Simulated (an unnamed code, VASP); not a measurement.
# CaS (Oldhamite) in two plane-wave programs

Aim: how closely do two programs agree when they are given the same cell, functional and k mesh? The cell is taken from a series of VASP runs on this material, whose earlier steps may have relaxed, scaled or displaced it; both programs get it as it stands.

Method: plane waves, with VASP 6.6.1 beside it; relaxation of cell and atoms at LDA, in the unnamed code.

## (1) Starting point

The structure is cubic, space group Fm-3m (No. 225). The conventional cell has a = 5.571 Å, b = 5.571 Å, c = 5.571 Å, α = 90.00°, β = 90.00°, γ = 90.00°. Ca has 6 S at 2.79 Å nearest. Nearest to S lie 6 Ca at 2.79 Å. Farther neighbours and most contacts between anions are not listed.

As a file:

```xyz
2
Lattice="0.0000 2.7856 2.7856 2.7856 0.0000 2.7856 2.7856 2.7856 0.0000" Properties=species:S:1:pos:R:3 pbc="T T T"
Ca    0.0000    0.0000    0.0000
S     2.7856    2.7856    2.7856
```

## (2) VASP: relaxation of cell and atoms, LDA

The relaxed volume is the usual yardstick between codes: its relative difference is about their pressure difference at one cell divided by the bulk modulus.

Lines of VASP's logs that name or quote its potential files are left out.

INCAR reads:

```
SYSTEM = CaS
PREC = Accurate
ENCUT = 450
EDIFF = 1E-06
NELM = 100
ISMEAR = 0
SIGMA = 0.03
LREAL = .FALSE.
ALGO = Normal
GGA = CA
NBANDS = 14
LORBIT = 11
LWAVE = .FALSE.
LCHARG = .FALSE.
KPAR = 4
IBRION = 2
NSW = 50
ISIF = 3
EDIFFG = -0.006
```

POSCAR reads:

```
CaS
1.0
    0.0000000000      2.7855856027      2.7855856027
    2.7855856027      0.0000000000      2.7855856027
    2.7855856027      2.7855856027      0.0000000000
Ca S
1 1
Direct
    0.0000000000      0.0000000000      0.0000000000
    0.5000000000      0.5000000000      0.5000000000
```

KPOINTS reads:

```
Automatic mesh
0
Gamma
6 6 6
0 0 0
```

The projector-augmented-wave data sets are Ca_sv and S (LDA family, release 64).

Command:

```
mpirun -np 4 vasp_std
```

Numbers of over 12 decimals in the logs are rounded to 6 here.

Log:

```text
[banner, memory and clock lines left out]
running    4 mpi-ranks, on    1 nodes
 distrk:  each k-point on    1 cores,    4 groups
 distr:  one band on    1 cores,    1 groups

 POSCAR found type information on POSCAR CaS
 POSCAR found :  2 types and       2 ions
 LDA part: xc-table for (Slater(with rela. corr.)+CA(PZ))
 , standard interpolation
 POSCAR, INCAR and KPOINTS ok, starting setup
 FFT: planning ... GRIDC
 FFT: planning ... GRID_SOFT
 FFT: planning ... GRID
 WAVECAR not read
 entering main loop
       N       E                     dE             d eps       ncg     rms          rms(c)
DAV:   1     0.988759148556E+02    0.98876E+02   -0.70703E+03   448   0.961E+02
DAV:   2    -0.749984202644E+01   -0.10638E+03   -0.10018E+03   544   0.250E+02
DAV:   3    -0.115292100866E+02   -0.40294E+01   -0.39895E+01   618   0.472E+01
DAV:   4    -0.117250769554E+02   -0.19587E+00   -0.19576E+00   642   0.906E+00
DAV:   5    -0.117267136806E+02   -0.16367E-02   -0.16367E-02   600   0.928E-01    0.526E+00
DAV:   6    -0.114674608520E+02    0.25925E+00   -0.43260E-01   514   0.337E+00    0.348E+00
DAV:   7    -0.114356568908E+02    0.31804E-01   -0.90095E-02   614   0.199E+00    0.165E+00
DAV:   8    -0.114323866601E+02    0.32702E-02   -0.11491E-02   556   0.103E+00    0.195E-01
DAV:   9    -0.114321642286E+02    0.22243E-03   -0.83220E-04   558   0.291E-01    0.711E-02
DAV:  10    -0.114321929108E+02   -0.28682E-04   -0.16369E-04   674   0.987E-02    0.181E-02
DAV:  11    -0.114321962141E+02   -0.33033E-05   -0.13324E-05   520   0.388E-02    0.418E-03
DAV:  12    -0.114321963235E+02   -0.10935E-06   -0.29521E-07   296   0.478E-03
   1 F= -.11432196E+02 E0= -.11432196E+02  d E =-.114322E+02
 curvature:   0.00 expect dE= 0.000E+00 dE for cont linesearch  0.000E+00
 trial: gam= 0.00000 g(F)=  0.679E-60 g(S)=  0.353E-07 ort = 0.000E+00 (trialstep = 0.100E+01)
 search vector abs. value=  0.354E-07
 reached required accuracy - stopping structural energy minimisation
```

From OUTCAR (step 2):

```text
ion  position               nearest neighbor table
   1  0.000  0.000  0.000-   2 2.79   2 2.79   2 2.79   2 2.79   2 2.79   2 2.79
   2  0.500  0.500  0.500-   1 2.79   1 2.79   1 2.79   1 2.79   1 2.79   1 2.79

  LATTYP: Found a face centered cubic cell.
 ALAT       =     5.5711712054

 Subroutine GETGRP returns: Found 48 space group operations
 (whereof 48 operations were pure point group operations)

The static configuration has the point symmetry O_h .

 Found     16 irreducible k-points:

   k-points           NKPTS =     16   k-points in BZ     NKDIM =     16   number of bands    NBANDS=     14

   dimension x,y,z NGX =    28 NGY =   28 NGZ =   28
   dimension x,y,z NGXF=    56 NGYF=   56 NGZF=   56

   ENCUT  =  450.0 eV  33.07 Ry    5.75 a.u.   6.81  6.81  6.81*2*pi/ulx,y,z

   NELECT =      16.0000    total number of electrons

 k-points in reciprocal lattice and weights: Automatic mesh
   0.00000000  0.00000000  0.00000000       0.005
   0.16666667  0.00000000  0.00000000       0.037
   0.33333333  0.00000000  0.00000000       0.037
   0.50000000  0.00000000  0.00000000       0.019
   0.16666667  0.16666667  0.00000000       0.028
   0.33333333  0.16666667  0.00000000       0.111
   0.50000000  0.16666667  0.00000000       0.111
  -0.33333333  0.16666667  0.00000000       0.111
  -0.16666667  0.16666667  0.00000000       0.056
[...]
-0.33333333  0.33333333  0.16666667       0.111
  -0.33333333  0.50000000  0.16666667       0.056

 average (electrostatic) potential at core
       1 -44.4041       2 -87.0041

 E-fermi :   3.1936

 k-point     1 :       0.0000    0.0000    0.0000
  band No.  band energies     occupation
    ...
      4     -16.7596      2.00000
      5      -8.4666      2.00000
      6       3.0540      2.00000
      7       3.0540      2.00000
      8       3.0540      2.00000
      9       6.9882      0.00000
     10       6.9882      0.00000
     11       6.9882      0.00000
     12       7.3623      0.00000
     13       7.6904      0.00000
    ...

 k-point     2 :       0.1667    0.0000    0.0000
  band No.  band energies     occupation
    ...
      4     -16.7641      2.00000
      5      -8.2400      2.00000
      6       1.8984      2.00000
      7       2.6156      2.00000
      8       2.6156      2.00000
      9       7.0534      0.00000
     10       7.4188      0.00000
     11       7.4188      0.00000
     12       8.4906      0.00000
     13       8.4906      0.00000
    ...

 k-point     3 :       0.3333    0.0000    0.0000
  band No.  band energies     occupation
    ...
      4     -16.7731      2.00000
      5      -7.7459      2.00000
      6       0.3061      2.00000
      7       1.9714      2.00000
      8       1.9714      2.00000
      9       7.4592      0.00000
     10       8.4484      0.00000
     11       8.4484      0.00000
     12       9.8983      0.00000
     13      10.1812      0.00000
    ...

  Total        0.0006984      0.0006984      0.0006984     -0.0000000     -0.0000000      0.0000000
  in kB        0.0258826      0.0258826      0.0258826     -0.0000000     -0.0000000      0.0000000
  external PRESSURE =       0.0258826 kB  Pullay stress =       0.0000000 kB

  energy-cutoff  :      450.00
  volume of cell :       43.23
      direct lattice vectors                 reciprocal lattice vectors
     0.000000000  2.785585603  2.785585603    -0.179495471  0.179495471  0.179495471
     2.785585603  0.000000000  2.785585603     0.179495471 -0.179495471  0.179495471
     2.785585603  2.785585603  0.000000000     0.179495471  0.179495471 -0.179495471

 POSITION                                       TOTAL-FORCE (eV/Angst)
 -----------------------------------------------------------------------------------
      0.00000      0.00000      0.00000         0.000000     -0.000000     -0.000000
      2.78559      2.78559      2.78559         0.000000      0.000000      0.000000
 -----------------------------------------------------------------------------------
    total drift:                                0.000000      0.000000      0.000000

  FREE ENERGIE OF THE ION-ELECTRON SYSTEM (eV)
  ---------------------------------------------------
  free  energy   TOTEN  =       -11.4321963235 eV

  energy  without entropy=      -11.4321963235  energy(sigma->0) =      -11.43219632

 reached required accuracy - stopping structural energy minimisation

 total charge
# of ion       s       p       d       tot
------------------------------------------
    1        2.037   5.857   0.283   8.176
    2        1.315   2.477   0.000   3.792
--------------------------------------------------
tot          3.352   8.334   0.283  11.968

[... 3 further parts left out ...]
```

## (3) the unnamed code: relaxation of cell and atoms, LDA

The unnamed code runs on its default PAW (the set named soft_2) files.

The same cell, functional (in two slightly different forms), mesh and smearing now go to the unnamed code, which takes its cutoff from its data sets.

input.yaml reads:

```yaml
crystal:
  lattice:
    - [0.0, 2.7855856027, 2.7855856027]
    - [2.7855856027, 0.0, 2.7855856027]
    - [2.7855856027, 2.7855856027, 0.0]
  atoms:
    - { symbol: Ca, position: [0.0, 0.0, 0.0] }
    - { symbol: S, position: [0.5, 0.5, 0.5] }
hamiltonian:
  xc: lda
  pseudopotentials: { kind: paw }
kpoints:
  mp_grid: { grid: [6, 6, 6] }
scf:
  occupations: { method: gaussian, width: 0.03 }
relax:
  f_tol: 0.01
  max_steps: 60
  cell: { stress_tol: 0.05 }
output:
  forces: true
  stress: true
  write_density: true
  write_potential: true
  elf: true
  volumetric_format: npy
```

Command:

```
dft run input.yaml --threads 4 --pin off --max-ram 9216MiB --backend cpu --events-out ev --progress --plain --runs-dir out
```

Log:

```text
Engine: dft, aarch64-unknown-linux-gnu
Pseudopotentials: kind: paw
Pseudopotential: Ca, paw, valence charge 10, recommended cutoff 420 eV (normal), Ca.paw
Pseudopotential: S, paw, valence charge 6, recommended cutoff 420 eV (normal), S.paw
Functional definition: SPW92
  exchange = slater_x
  correlation = pw_c
Crystal: 2 atoms, lattice volume = 43.229 Å³
Basis set: ecut = 420 eV, 869 PW (Γ)
Bands: 12, of which v1, the nominal top of the filled ones, is band 8 counted from 1 (7 counted from 0)
Symmetry: 48 space group operations
Space group: Fm-3m (ITA 225), of the structure as read, at distance tolerance 3.5e-5 Å
k-points: 16 of 216
Non-local potential: Ca, projectors of the file, l = 0: 3, l = 1: 2, l = 2: 2
Non-local potential: S, projectors of the file, l = 0: 2, l = 1: 2, l = 2: 2
PAW form: soft (Blöchl's): semilocal exchange-correlation on the pseudo side does not see the compensation charge
PAW frozen core: Ca, regenerated for the run's functional, and the local potential with it (the file was generated under x = pbe(κ = 0.804, μ = 0.219515), c = pbe(β = 0.066725))
PAW frozen core: S, regenerated for the run's functional, and the local potential with it (the file was generated under x = pbe(κ = 0.804, μ = 0.219515), c = pbe(β = 0.066725))
PAW one-centre angular grid: Ca, 110 points (default); XC on 64 Gauss nodes
PAW one-centre angular grid: S, 110 points (default); XC on 64 Gauss nodes
Initial density: superposition of atomic densities (neutral atoms: chi_scale 0, normalization atom), corrected by the library's trained network
Initial wavefunctions: pseudopotential atomic-orbital guess
Functional: x = slater, c = lda
SCF iter   1: F=—  HF=-2646.703881 eV  |F-HF|=—  |Δ(HF+E_count)|=         —  Δρ=5.85e-3  dr2=1.39e-2  ethr=1.77e-3  ⟨swp⟩=7.0  Hψ=1355  notcnv=0
preconditioner: auto → none  [insulator: Δε(μ)=1.898 eV  Ē_g=16.206 eV  σ=0.030 eV  W_gap=1.00  n_scr=14 (ndim 8)  ℏωp=21.1 eV  f_vac=0.000  D(μ)=0.00/eV (n_scr^D=0)  ε∞_Penn≈2.7]
SCF iter   2: F=—  HF=-2646.699756 eV  |F-HF|=—  |Δ(HF+E_count)|=   4.12e-3  Δρ=2.64e-3  dr2=1.36e-3  ethr=8.72e-5  ⟨swp⟩=2.4  Hψ=423  notcnv=0
SCF iter   3: F=—  HF=-2646.699467 eV  |F-HF|=—  |Δ(HF+E_count)|=   2.89e-4  Δρ=9.04e-4  dr2=2.47e-4  ethr=8.52e-6  ⟨swp⟩=2.5  Hψ=336  notcnv=0
SCF iter   4: F=—  HF=-2646.699412 eV  |F-HF|=—  |Δ(HF+E_count)|=   5.45e-5  Δρ=1.34e-4  dr2=6.40e-6  ethr=1.54e-6  ⟨swp⟩=2.0  Hψ=239  notcnv=0
SCF iter   5: F=—  HF=-2646.699409 eV  |F-HF|=—  |Δ(HF+E_count)|=   2.98e-6  Δρ=1.84e-5  dr2=4.41e-8  ethr=4.00e-8  ⟨swp⟩=2.0  Hψ=255  notcnv=0
SCF iter   6: F=-2646.699409 eV  HF=-2646.699409 eV  |F-HF|=1.70e-9  |Δ(HF+E_count)|=   1.02e-8  Δρ=2.72e-6  dr2=2.43e-9  ethr=2.76e-10  ⟨swp⟩=5.4  Hψ=1027  notcnv=0
SCF 1 converged in 6 iterations: F = -2646.699409 eV  dr2 = 2.43e-9
  greatest PAW one-centre occupation: 0.996 electrons in one spin orbital (limit 2), on the Ca atom at site 0 (counted from 0), in its partial waves of l = 0
relax step   1: F+E_penalty+E_count = -2646.69940938 eV  Δ(F+E_penalty+E_count) = +0.000e0 eV  max|allowed force component| = 1.446e-29 eV/Å  Δτ_max = 0.0000 Å  P = -0.245 GPa  Ω = 43.229 Å³  (6 SCF iters, dr2 threshold 1.00e-7 eV, accepted)
[...]
relax step   2: F+E_penalty+E_count = -2646.69949544 eV  Δ(F+E_penalty+E_count) = -8.606e-5 eV  max|allowed force component| = 6.008e-31 eV/Å  Δτ_max = 0.0000 Å  P = +0.153 GPa  Ω = 42.975 Å³  energy of the carried Pulay correction = +1.144e-5 eV  (4 SCF iters, dr2 threshold 1.50e-7 eV, accepted)
[...]
relax step   3: F+E_penalty+E_count = -2646.69953728 eV  Δ(F+E_penalty+E_count) = -4.184e-5 eV  max|allowed force component| = 7.149e-31 eV/Å  Δτ_max = 0.0000 Å  P = -0.001 GPa  Ω = 43.073 Å³  energy of the carried Pulay correction = +7.050e-6 eV  (4 SCF iters, dr2 threshold 5.86e-8 eV, accepted)
[...]
relax step   4: F+E_penalty+E_count = -2646.69953076 eV  Δ(F+E_penalty+E_count) = +6.523e-6 eV  max|allowed force component| = 2.597e-30 eV/Å  Δτ_max = 0.0000 Å  P = -0.001 GPa  Ω = 43.073 Å³  stress off target by 1.06e-3 GPa  SCF on the basis re-selected at this cell (its energy is not comparable with the rows above)  (7 SCF iters)
basis re-selected at this cell: Δ(F+E_penalty+E_count) = +6.523e-6 eV, ΔP = -0.000 GPa vs the last step (what re-selecting the basis moved, of the pressure what is left beyond the Pulay correction that the steps carried, after the strain that the cell walked since its last selection, with what the two solves' SCF thresholds leave and, on support functions, any second-order correction that the steps lacked; it is no m [...]
SCF converged after 7 iterations
Free energy (F): -2646.699531 eV
Harris-Foulkes:  -2646.699531 eV  (|F-HF|=5.46e-12)
Internal energy: -2646.699531 eV  (E = F + TS)
E sigma→0 (E₀):  -2646.699531 eV
Fermi energy:    7.478016 eV
--- Per-component energies (eV) ---
  E_band       = -124.380038
  E_kinetic    = 387.860777
  E_local      = -796.483145  (includes V_loc(G=0)·N_el)
  E_nonlocal   = 96.258579
  E_hartree    = 260.012116
  E_xc         = -233.624001
  E_vxc        = -260.543724  (∫ρ·V_xc dr)
  E_paw        = -1385.157198  (= ΣΔE_a)
  E_vpaw       = -71.496746  (= ΣTr[D̂ρ^β])
  E_aug_tail   = -0.000003  (compensation charges beyond the density's cutoff)
  E_ewald      = -976.003019
  E_core_change = 0.436363  (= ΣΔE_core)
  E_smearing   = -0.000000  (= −TS)
  E_closure    = 0.000000  (closes the sum)
  Σ components = -2646.699531   (vs F -2646.699531, Δ=0.00e0)
--- Forces (eV/Å), atoms counted from 1 ---
  atom   1  Ca    -0.00000000     0.00000000     0.00000000
  atom   2  S      0.00000000    -0.00000000     0.00000000
  max |Σ_I F_I| component: 4.80e-30 eV/Å
--- Stress (GPa, compression-positive) ---
       -0.001063      -0.000000      -0.000000
        0.000000      -0.001063      -0.000000
       -0.000000      -0.000000      -0.001063
  P = ⅓ Tr σ = -0.0011 GPa (-0.011 kbar)
--- Band table (eV; the first three rows and the last of 16) ---
  k-point 0: bands = [... 4 lower, -5.0513, 6.4914, 6.4914, 6.4914, 10.4280, 10.4280, 10.4280, 10.8161]
  k-point 1: bands = [... 4 lower, -4.8248, 5.3333, 6.0535, 6.0535, 10.4934, 10.8585, 10.8585, 11.9264]
  k-point 2: bands = [... 4 lower, -4.3307, 3.7378, 5.4098, 5.4098, 10.8969, 11.8899, 11.8899, 13.3529]
  k-point 15: bands = [... 4 lower, -4.2205, 4.2495, 4.9379, 4.9470, 9.9366, 12.3907, 12.4152, 13.1568]
--- Relaxed structure (3 steps of the walk, 3 accepted, 1 SCFs on fresh bases) ---
  F+E_penalty+E_count = -2646.69953076 eV   max|allowed force component| = 2.597e-30 eV/Å   (the final SCF, on the basis selected at the relaxed cell)
  cell:  # Å, volume = 43.0725 Å³
    - [0, 2.782211, 2.782211]
    - [2.782211, 0, 2.782211]
    - [2.782211, 2.782211, 0]
  atoms:
    - { symbol: Ca, position: [0, 0, 0] }
    - { symbol: S, position: [0.5, 0.5, 0.5] }
```

The job ended after 1.1 s (4 threads of Arm Neoverse V1, shared host; peak memory 0.29 GiB).

## (4) Comparison

Known differences besides the potentials themselves: the two LDA forms differ slightly; both relaxations stop at a tolerance, which leaves soft axes loose, and VASP keeps its plane-wave basis; the cutoff is 420 eV in the unnamed code and 450 eV in VASP; VASP's log shows a relativistic correction to its local exchange, the unnamed code's none; the unnamed code adds a Pulay correction to the stress that steers its cell, VASP none. Total energies have different zeros and are not compared.

Both answers:

| quantity | unnamed code | VASP | difference |
| --- | --- | --- | --- |
| volume (Å³) | 43.07 | 43.23 | -0.36 % |
| edge a after relaxation, in the typed setting (Å) | 3.935 | 3.939 | -0.12 % |

The walks stopped with 0.00 GPa left in the unnamed code and 0.00 GPa in VASP; each walk ends within a tolerance, so the volume difference is uncertain by about these residues over the bulk modulus, most in soft cells.

## (5) Summary of results

| Property | Result |
| --- | --- |
| difference in volume (relaxation of cell and atoms, LDA) | -0.36 % |

The difference in volume is -0.36 % (relaxation of cell and atoms, LDA), within the 1.2 % picked in this series as the mark of a large difference, as far as the stopping tolerances let one tell. How closely two codes agree says nothing of how well the functional describes the real material.

[Lines on the potential files, build, host, timing and source positions are cut from VASP's logs without a mark.]

[Logs are printed without paths, hosts, clocks, repeated set-up lines and the standing remarks that a program may print on its own settings, such as how far it seeks lower states.]

[Hosts, paths, dates, database ids (printed as entryN), source tags and the programs' standing remarks are cut or masked in the printed files.]
